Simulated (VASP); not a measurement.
# ZnPt in VASP: a series of runs, part 2 of 2

VASP 6.6.1. Earlier steps stand in the parts before.

### Step 5. Single point, PBEsol

The input, INCAR:

```
SYSTEM = ZnPt
PREC = Accurate ; ENCUT = 520
EDIFF = 1E-7 ; ISMEAR = -1
SIGMA = 0.1 ; LREAL = .False.
LASPH = .True. ; NELM = 80
ALGO = Normal ; ISIF = 2
LWAVE = .False. ; LCHARG = .True.
GGA = PS ; LELF = .True.
LVHAR = .True. ; NBANDS = 18
```

The input, KPOINTS:

```
regular mesh
0
Gamma
  10 10 8
  0 0 0
```

The input, POSCAR:

```
ZnPt
1.0
    2.8640000000      0.0000000000      0.0000000000
    0.0000000000      2.8640000000      0.0000000000
    0.0000000000      0.0000000000      3.5100000000
Zn Pt
1 1
Direct
    0.5000000000      0.5000000000      0.5028490028
    0.0000000000      0.0000000000      0.0000000000
```

Potentials or basis: VASP PAW PBE potentials, release 64 (Zn, Pt).

The run is started by

```sh
$ cat potpaw_PBE.64/Zn/POTCAR potpaw_PBE.64/Pt/POTCAR > POTCAR
$ mpirun -np 1 vasp_std > vasp.out
```

OUTCAR:

```text
SYSTEM = ZnPt
   PREC = Accurate
   ENCUT = 520
   EDIFF = 1E-7
   ISMEAR = -1
   LREAL = .False.
   LASPH = .True.
   NELM = 80
   ISIF = 2
   GGA = PS

 ion  position               nearest neighbor table
   1  0.500  0.500  0.503-   2 2.67   2 2.67   2 2.67   2 2.67   2 2.69   2 2.69   2 2.69   2 2.69

   2  0.000  0.000  0.000-   1 2.67   1 2.67   1 2.67   1 2.67   1 2.69   1 2.69   1 2.69   1 2.69

  LATTYP: Found a simple tetragonal cell.
 ALAT       =     2.8640000000
 C/A-ratio  =     1.2255586592

  Lattice vectors:

 A1 = (   2.8640000000,   0.0000000000,   0.0000000000)
 A2 = (   0.0000000000,   2.8640000000,   0.0000000000)
 A3 = (   0.0000000000,   0.0000000000,   3.5100000000)

Analysis of symmetry for initial positions (statically):
=====================================================================
 Subroutine PRICEL returns:
 Original cell was already a primitive cell.

 Routine SETGRP: Setting up the symmetry group for a
 simple tetragonal supercell.

 Subroutine GETGRP returns: Found  8 space group operations
 (whereof  8 operations were pure point group operations)
[... 156 lines left out ...]
 Free energy of the ion-electron system (eV)
  ---------------------------------------------------
  ext. energy  EPLUGINS =         0.00000000
  ---------------------------------------------------
  free energy    TOTEN  =        -9.66792147 eV

  energy without entropy =       -9.65226891  energy(sigma->0) =       -9.66009519

 E-fermi :   7.2280     XC(G=0): -12.9711

 val. band max:        7.2250006471   @ k =   0.5000   0.0000   0.3750
 cond. band min:       7.2364393669   @ k =   0.4000   0.2000   0.5000
 fundamental gap:      0.0114387198
 Fermi energy:         7.2280181621

 k-point     1 :       0.0000    0.0000    0.0000
  band No.  band energies     occupation
      1      -3.1933      2.00000
      2      -0.4722      2.00000
      3      -0.4216      2.00000
      4       0.3321      2.00000
      5       0.3321      2.00000
      6       0.5603      2.00000
[... 481 lines left out ...]
      5       0.3751      2.00000
      6       0.5040      2.00000
[... 10 lines left out ...]
     17      23.8291      0.00000
     18      25.4152      0.00000

 [... further k-points ...]
[... 5 lines left out ...]
  --------------------------------------------------------------------------------------
  -------------------------------------------------------------------------------------
  Total       -1.0000096     -1.0000096     -0.8961873      0.0000000      0.0000000      0.0000000
  in kB      -55.6495457    -55.6495457    -49.8719341      0.0000000      0.0000000      0.0000000
  external PRESSURE =     -53.7236752 kB  Pullay stress =       0.0000000 kB

 VOLUME and BASIS-vectors are now :
 -----------------------------------------------------------------------------
  energy-cutoff  :      520.00
  volume of cell :       28.79
      direct lattice vectors                 reciprocal lattice vectors
     2.864000000  0.000000000  0.000000000     0.349162011  0.000000000  0.000000000
     0.000000000  2.864000000  0.000000000     0.000000000  0.349162011  0.000000000
     0.000000000  0.000000000  3.510000000     0.000000000  0.000000000  0.284900285

 POSITION                                       TOTAL-FORCE (eV/Angst)
 -----------------------------------------------------------------------------------
      1.43200      1.43200      1.76500         0.000000      0.000000     -0.065689
      0.00000      0.00000      0.00000         0.000000     -0.000000      0.065689
 -----------------------------------------------------------------------------------
    total drift:                                0.000000      0.000000     -0.000807

  FREE ENERGIE OF THE ION-ELECTRON SYSTEM (eV)
  ---------------------------------------------------
  free  energy   TOTEN  =        -9.6679214690 eV

  energy  without entropy=       -9.6522689139  energy(sigma->0) =       -9.66009519
```

Run time: 45 s. Hardware: 1 thread of AMD EPYC 7R43 (Zen 3), shared host; peak memory 0.16 GiB.

What came out:

* Free energy: -9.6679 eV
* Pressure: -5.4 GPa
* Largest force: 0.066 eV/Å
* Band gap on the k mesh: zero (bands 11 and 12 overlap by 4.49 eV)

Forces in eV/Å, atoms in the order of the input:
```
Zn   0.000  0.000 -0.066
Pt   0.000  0.000  0.066
```

Levels at points of the mesh, in eV from the Fermi level:
```tsv
k point	band 8	band 9	band 10	band 11	band 12	band 13	band 14	band 15
(0.00, 0.00, 0.00)	-3.97	-1.52	-1.52	-0.94	2.40	8.34	8.34	8.84
(0.50, 0.00, 0.00)	-4.26	-4.16	-2.64	-1.61	1.13	9.07	9.69	11.39
(0.50, 0.50, 0.00)	-2.56	-2.56	-0.43	-0.43	0.16	5.02	5.54	9.07
(0.00, 0.00, 0.50)	-4.93	-2.41	-2.41	-1.92	-1.01	12.35	13.67	13.67
(0.50, 0.00, 0.50)	-2.09	-1.91	-1.59	-1.34	-1.21	3.04	4.17	13.52
(0.50, 0.50, 0.50)	-5.09	-1.29	0.17	2.70	5.09	5.09	5.47	6.96
```

Caveat: the PAW data sets were made with another functional, which shifts forces and pressure a little; spin-orbit coupling is left out, which moves the levels of the heavy elements.

### Step 6. Single point, PBEsol

The input, INCAR:

```
SYSTEM = ZnPt
PREC = Accurate ; ENCUT = 520
EDIFF = 1E-7 ; ISMEAR = -1
SIGMA = 0.1 ; LREAL = .FALSE.
LASPH = .TRUE. ; NELM = 60
ALGO = Normal ; ISIF = 2
LWAVE = .FALSE. ; LCHARG = .FALSE.
GGA = PS ; NBANDS = 18
```

The input, KPOINTS:

```
Automatic mesh
0
G
  10 10 8
  0 0 0
```

Edit POSCAR of step 5 so:

```diff
@@ -8,3 +8,3 @@
 Direct
-    0.5000000000      0.5000000000      0.5028490028
+    0.5000000000      0.5000000000      0.5056980057
     0.0000000000      0.0000000000      0.0000000000
```

Potentials or basis: VASP PAW PBE potentials, release 64 (Zn, Pt).

The run is started by

```sh
$ cat potpaw_PBE.64/Zn/POTCAR potpaw_PBE.64/Pt/POTCAR > POTCAR
$ mpirun -np 1 vasp_std > vasp.out
```

OUTCAR:

```text
SYSTEM = ZnPt
   PREC = Accurate
   ENCUT = 520
   EDIFF = 1E-7
   ISMEAR = -1
   LREAL = .FALSE.
   LASPH = .TRUE.
   NELM = 60
   ISIF = 2
   GGA = PS

 ion  position               nearest neighbor table
   1  0.500  0.500  0.506-   2 2.67   2 2.67   2 2.67   2 2.67   2 2.69   2 2.69   2 2.69   2 2.69

   2  0.000  0.000  0.000-   1 2.67   1 2.67   1 2.67   1 2.67   1 2.69   1 2.69   1 2.69   1 2.69

  LATTYP: Found a simple tetragonal cell.
 ALAT       =     2.8640000000
 C/A-ratio  =     1.2255586592

  Lattice vectors:

 A1 = (   2.8640000000,   0.0000000000,   0.0000000000)
 A2 = (   0.0000000000,   2.8640000000,   0.0000000000)
 A3 = (   0.0000000000,   0.0000000000,   3.5100000000)

Analysis of symmetry for initial positions (statically):
=====================================================================
 Subroutine PRICEL returns:
 Original cell was already a primitive cell.

 Routine SETGRP: Setting up the symmetry group for a
 simple tetragonal supercell.

 Subroutine GETGRP returns: Found  8 space group operations
 (whereof  8 operations were pure point group operations)
 out of a pool of 16 trial point group operations.

The static configuration has the point symmetry C_4v.

Analysis of symmetry for dynamics (positions and initial velocities):
=====================================================================
 Subroutine PRICEL returns:
 Original cell was already a primitive cell.

 Routine SETGRP: Setting up the symmetry group for a
 simple tetragonal supercell.

 Subroutine GETGRP returns: Found  8 space group operations
 (whereof  8 operations were pure point group operations)
 out of a pool of 16 trial point group operations.

The dynamic configuration has the point symmetry C_4v.

 Subroutine INISYM returns: Found  8 space group operations
 (whereof  8 operations are pure point group operations),
 and found     1 'primitive' translations

----------------------------------------------------------------------------------------

                                     Primitive cell

  volume of cell :      28.7908

  direct lattice vectors                    reciprocal lattice vectors
     2.864000000  0.000000000  0.000000000     0.349162011  0.000000000  0.000000000
     0.000000000  2.864000000  0.000000000     0.000000000  0.349162011  0.000000000
     0.000000000  0.000000000  3.510000000     0.000000000  0.000000000  0.284900285

  length of vectors
     2.864000000  2.864000000  3.510000000     0.349162011  0.349162011  0.284900285

  position of ions in fractional coordinates (direct lattice)
     0.500000000  0.500000000  0.505698006
     0.000000000  0.000000000  0.000000000

  ion indices of the primitive-cell ions
   primitive index   ion index
                 1           1
                 2           2

----------------------------------------------------------------------------------------

 KPOINTS: Automatic mesh

Automatic generation of k-mesh.
 Grid dimensions read from file:
 generate k-points for:   10   10    8

 Generating k-lattice:

  Cartesian coordinates                     Fractional coordinates (reciprocal lattice)
     0.034916201  0.000000000  0.000000000     0.100000000  0.000000000  0.000000000
     0.000000000  0.034916201  0.000000000     0.000000000  0.100000000  0.000000000
     0.000000000  0.000000000  0.035612536     0.000000000  0.000000000  0.125000000

  Length of vectors
     0.034916201  0.034916201  0.035612536

  Shift w.r.t. Gamma in fractional coordinates (k-lattice)
     0.000000000  0.000000000  0.000000000

 Subroutine IBZKPT returns following result:
 ===========================================

 Found    105 irreducible k-points:

 Following reciprocal coordinates:
            Coordinates               Weight
  0.000000  0.000000  0.000000      1.000000
  0.100000  0.000000  0.000000      4.000000
  0.200000  0.000000  0.000000      4.000000
  0.300000  0.000000  0.000000      4.000000
  0.400000  0.000000  0.000000      4.000000
  0.500000  0.000000  0.000000      2.000000
[... 16 lines left out ...]
  0.100000  0.000000  0.125000      8.000000
  0.200000  0.000000  0.125000      8.000000
 [... further k-points ...]
   k-points           NKPTS =    105   k-points in BZ     NKDIM =    105   number of bands    NBANDS=     18
   number of dos      NEDOS =    301   number of ions     NIONS =      2
   total plane-waves  NPLWV =  16128
   dimension x,y,z NGX =    24 NGY =   24 NGZ =   28
   dimension x,y,z NGXF=    48 NGYF=   48 NGZF=   56
   ions per type =               1   1
   NGX,Y,Z   is equivalent  to a cutoff of  13.93, 13.93, 13.26 a.u.
   NGXF,Y,Z  is equivalent  to a cutoff of  27.86, 27.86, 26.52 a.u.
 SYSTEM =  ZnPt
   PREC   = accura    normal or accurate (medium, high low for compatibility)
   ISTART =      0    job   : 0-new  1-cont  2-samecut
   ICHARG =      2    charge: 1-file 2-atom 10-const
   ISPIN  =      1    spin polarized calculation?
   LNONCOLLINEAR =      F non collinear calculations
   LSORBIT =      F    spin-orbit coupling
   LASPH  =      T    aspherical Exc in radial PAW
   ENCUT  =  520.0 eV  38.22 Ry    6.18 a.u.   5.33  5.33  6.53*2*pi/ulx,y,z
   NELM   =     60;   NELMIN=  2; NELMDL= -5     # of ELM steps
   EDIFF  = 0.1E-06   stopping-criterion for ELM
   LREAL  =      F    real-space projection
   EDIFFG = 0.1E-05   stopping-criterion for IOM
   NSW    =      0    number of steps for IOM
   IBRION =     -1    ionic relax: 0-MD 1-quasi-New 2-CG
   NFREE  =      0    steps in history (QN), initial steepest desc. (CG)
   ISIF   =      2    stress and relaxation
   ISYM   =      2    0-nonsym 1-usesym 2-fastsym
   POTIM  = 0.5000    time-step for ionic-motion
   TEBEG  =    0.0;   TEEND  =   0.0 temperature during run
   PSTRESS=    0.0 pullay stress
   NELECT =      22.0000    total number of electrons
   NUPDOWN=      -1.0000    fix difference up-down
   EMIN   =  10.00;   EMAX   =-10.00  energy-range for DOS
   EFERMI =   0.00;   METHOD = LEGACY
   ISMEAR =    -1;   SIGMA  =   0.10  broadening in eV -4-tet -1-fermi 0-gaus
   EFERMI_NEDOS =   21; number of points for ismear=-14 and -15
   IALGO  =     38    algorithm
   IMIX   =      4    mixing-type and parameters
     AMIX     =   0.40;   BMIX     =  1.00
     AMIX_MAG =   1.60;   BMIX_MAG =  1.00
  volume/ion in A,a.u.               =      14.40        97.14
  Fermi-wavevector in a.u.,A,eV,Ry     =   1.496688  2.828331 30.478080  2.240076
  Thomas-Fermi vector in A             =   2.608673
   LORBIT       =      0    0 simple, 1 ext, 2 COOP (PROOUT), +10 PAW based schemes
   GGA     = PS    functional components
   LHFCALC =     F    Hartree Fock is set to
   AEXX    =    0.0000 exact exchange contribution
   IVDW    =     0    specifies the selected vdW correction
   LEPSILON=     F    determine dielectric tensor
   LRPA    =     F    only Hartree local field effects (RPA)
 non-spin polarized calculation
  energy-cutoff  :      520.00
  volume of cell :       28.79
 maximum number of plane-waves:       797
 NGX is ok and might be reduce to    24
   NGX = 11   NGY = 11   NGZ = 13

 number of electron      21.9999993 magnetization

 Free energy of the ion-electron system (eV)
  ---------------------------------------------------
  ext. energy  EPLUGINS =         0.00000000
  ---------------------------------------------------
  free energy    TOTEN  =        -9.66693341 eV

  energy without entropy =       -9.65128048  energy(sigma->0) =       -9.65910695

 E-fermi :   7.2280     XC(G=0): -12.9710

 val. band max:        7.2250625730   @ k =   0.5000   0.0000   0.3750
 cond. band min:       7.2357733529   @ k =   0.4000   0.2000   0.5000
 fundamental gap:      0.0107107799
 Fermi energy:         7.2280107609

 k-point     1 :       0.0000    0.0000    0.0000
  band No.  band energies     occupation
      1      -3.1934      2.00000
      2      -0.4723      2.00000
      3      -0.4221      2.00000
      4       0.3320      2.00000
      5       0.3320      2.00000
      6       0.5601      2.00000
[... 10 lines left out ...]
     17      22.7335      0.00000
     18      24.6407      0.00000
[... 463 lines left out ...]
 k-point    24 :       0.2000    0.0000    0.1250
  band No.  band energies     occupation
      1      -2.1409      2.00000
      2      -0.2670      2.00000
      3      -0.1228      2.00000
      4       0.2816      2.00000
      5       0.3750      2.00000
      6       0.5037      2.00000
[... 10 lines left out ...]
     17      23.8298      0.00000
     18      25.4156      0.00000

 [... further k-points ...]

------------------------ aborting loop because EDIFF is reached ----------------------------------------

  FORCE on cell =-STRESS in cart. coord.  units (eV):
  Direction    XX          YY          ZZ          XY          YZ          ZX
  --------------------------------------------------------------------------------------
  -------------------------------------------------------------------------------------
  Total       -0.9940828     -0.9940828     -0.8914530      0.0000000     -0.0000000      0.0000000
  in kB      -55.3197210    -55.3197210    -49.6084785      0.0000000     -0.0000000      0.0000000
  external PRESSURE =     -53.4159735 kB  Pullay stress =       0.0000000 kB

 VOLUME and BASIS-vectors are now :
 -----------------------------------------------------------------------------
  energy-cutoff  :      520.00
  volume of cell :       28.79
      direct lattice vectors                 reciprocal lattice vectors
     2.864000000  0.000000000  0.000000000     0.349162011  0.000000000  0.000000000
     0.000000000  2.864000000  0.000000000     0.000000000  0.349162011  0.000000000
     0.000000000  0.000000000  3.510000000     0.000000000  0.000000000  0.284900285

 POSITION                                       TOTAL-FORCE (eV/Angst)
 -----------------------------------------------------------------------------------
      1.43200      1.43200      1.77500         0.000000     -0.000000     -0.131000
      0.00000      0.00000      0.00000         0.000000      0.000000      0.131000
 -----------------------------------------------------------------------------------
    total drift:                                0.000000     -0.000000     -0.000806

  FREE ENERGIE OF THE ION-ELECTRON SYSTEM (eV)
  ---------------------------------------------------
  free  energy   TOTEN  =        -9.6669334104 eV

  energy  without entropy=       -9.6512804800  energy(sigma->0) =       -9.65910695
```

OSZICAR:

```text
N       E                     dE             d eps       ncg     rms          rms(c)
DAV:   1     0.119106837656E+03    0.11911E+03   -0.11057E+04  3932   0.164E+03
DAV:   2    -0.456114018545E+01   -0.12367E+03   -0.11742E+03  3852   0.306E+02
DAV:   3    -0.100836661145E+02   -0.55225E+01   -0.54683E+01  4202   0.669E+01
DAV:   4    -0.101374722611E+02   -0.53806E-01   -0.53782E-01  4150   0.579E+00
DAV:   5    -0.101381398853E+02   -0.66762E-03   -0.66761E-03  4136   0.708E-01    0.102E+01
DAV:   6    -0.971505144388E+01    0.42309E+00   -0.10693E+00  4300   0.193E+01    0.527E+00
DAV:   7    -0.967664900529E+01    0.38402E-01   -0.48788E-02  5160   0.260E+00    0.233E+00
DAV:   8    -0.966699418220E+01    0.96548E-02   -0.87642E-03  4438   0.103E+00    0.156E-01
DAV:   9    -0.966694067599E+01    0.53506E-04   -0.44337E-04  5068   0.323E-01    0.496E-02
DAV:  10    -0.966693311098E+01    0.75650E-05   -0.61323E-05  4056   0.102E-01    0.170E-02
DAV:  11    -0.966693342569E+01   -0.31472E-06   -0.63094E-06  4186   0.208E-02    0.419E-03
DAV:  12    -0.966693341035E+01    0.15340E-07   -0.62916E-07  4124   0.757E-03
   1 F= -.96669334E+01 E0= -.96591069E+01  d E =-.156529E-01
```

stdout:

```text
POSCAR found type information on POSCAR ZnPt
 POSCAR found :  2 types and       2 ions
 scaLAPACK will be used
 -----------------------------------------------------------------------------
|                                                                             |
|                                                                             |
|     You enforced a specific xc type in the INCAR file but a different       |
|     I HOPE YOU KNOW WHAT YOU ARE DOING!                                     |
|                                                                             |
 -----------------------------------------------------------------------------

 LDA part: xc-table for (Slater+PW92), standard interpolation
 POSCAR, INCAR and KPOINTS ok, starting setup
 FFT: planning ... GRIDC
 FFT: planning ... GRID_SOFT
 FFT: planning ... GRID
 WAVECAR not read
 entering main loop
```

Run time: 44 s. Hardware: 1 thread of AMD EPYC 7R43 (Zen 3), shared host; peak memory 0.15 GiB.

What came out:

* Free energy: -9.6669 eV
* Pressure: -5.3 GPa
* Largest force: 0.131 eV/Å
* Band gap on the k mesh: zero (bands 11 and 12 overlap by 4.49 eV)

Forces in eV/Å, atoms in the order of the input:
```
Zn   0.000  0.000 -0.131
Pt   0.000  0.000  0.131
```

Levels at points of the mesh, in eV from the Fermi level:
```csv
k point,band 8,band 9,band 10,band 11,band 12,band 13,band 14,band 15
"(0.00, 0.00, 0.00)",-3.98,-1.52,-1.52,-0.94,2.41,8.34,8.34,8.84
"(0.50, 0.00, 0.00)",-4.26,-4.15,-2.64,-1.61,1.13,9.07,9.69,11.40
"(0.50, 0.50, 0.00)",-2.56,-2.56,-0.43,-0.43,0.16,5.02,5.54,9.07
"(0.00, 0.00, 0.50)",-4.93,-2.41,-2.41,-1.92,-1.01,12.35,13.66,13.66
"(0.50, 0.00, 0.50)",-2.09,-1.91,-1.59,-1.34,-1.21,3.04,4.17,13.52
"(0.50, 0.50, 0.50)",-5.09,-1.29,0.17,2.70,5.08,5.08,5.47,6.96
```

Caveat: the PAW data sets were made with another functional, which shifts forces and pressure a little; spin-orbit coupling is left out, which moves the levels of the heavy elements.
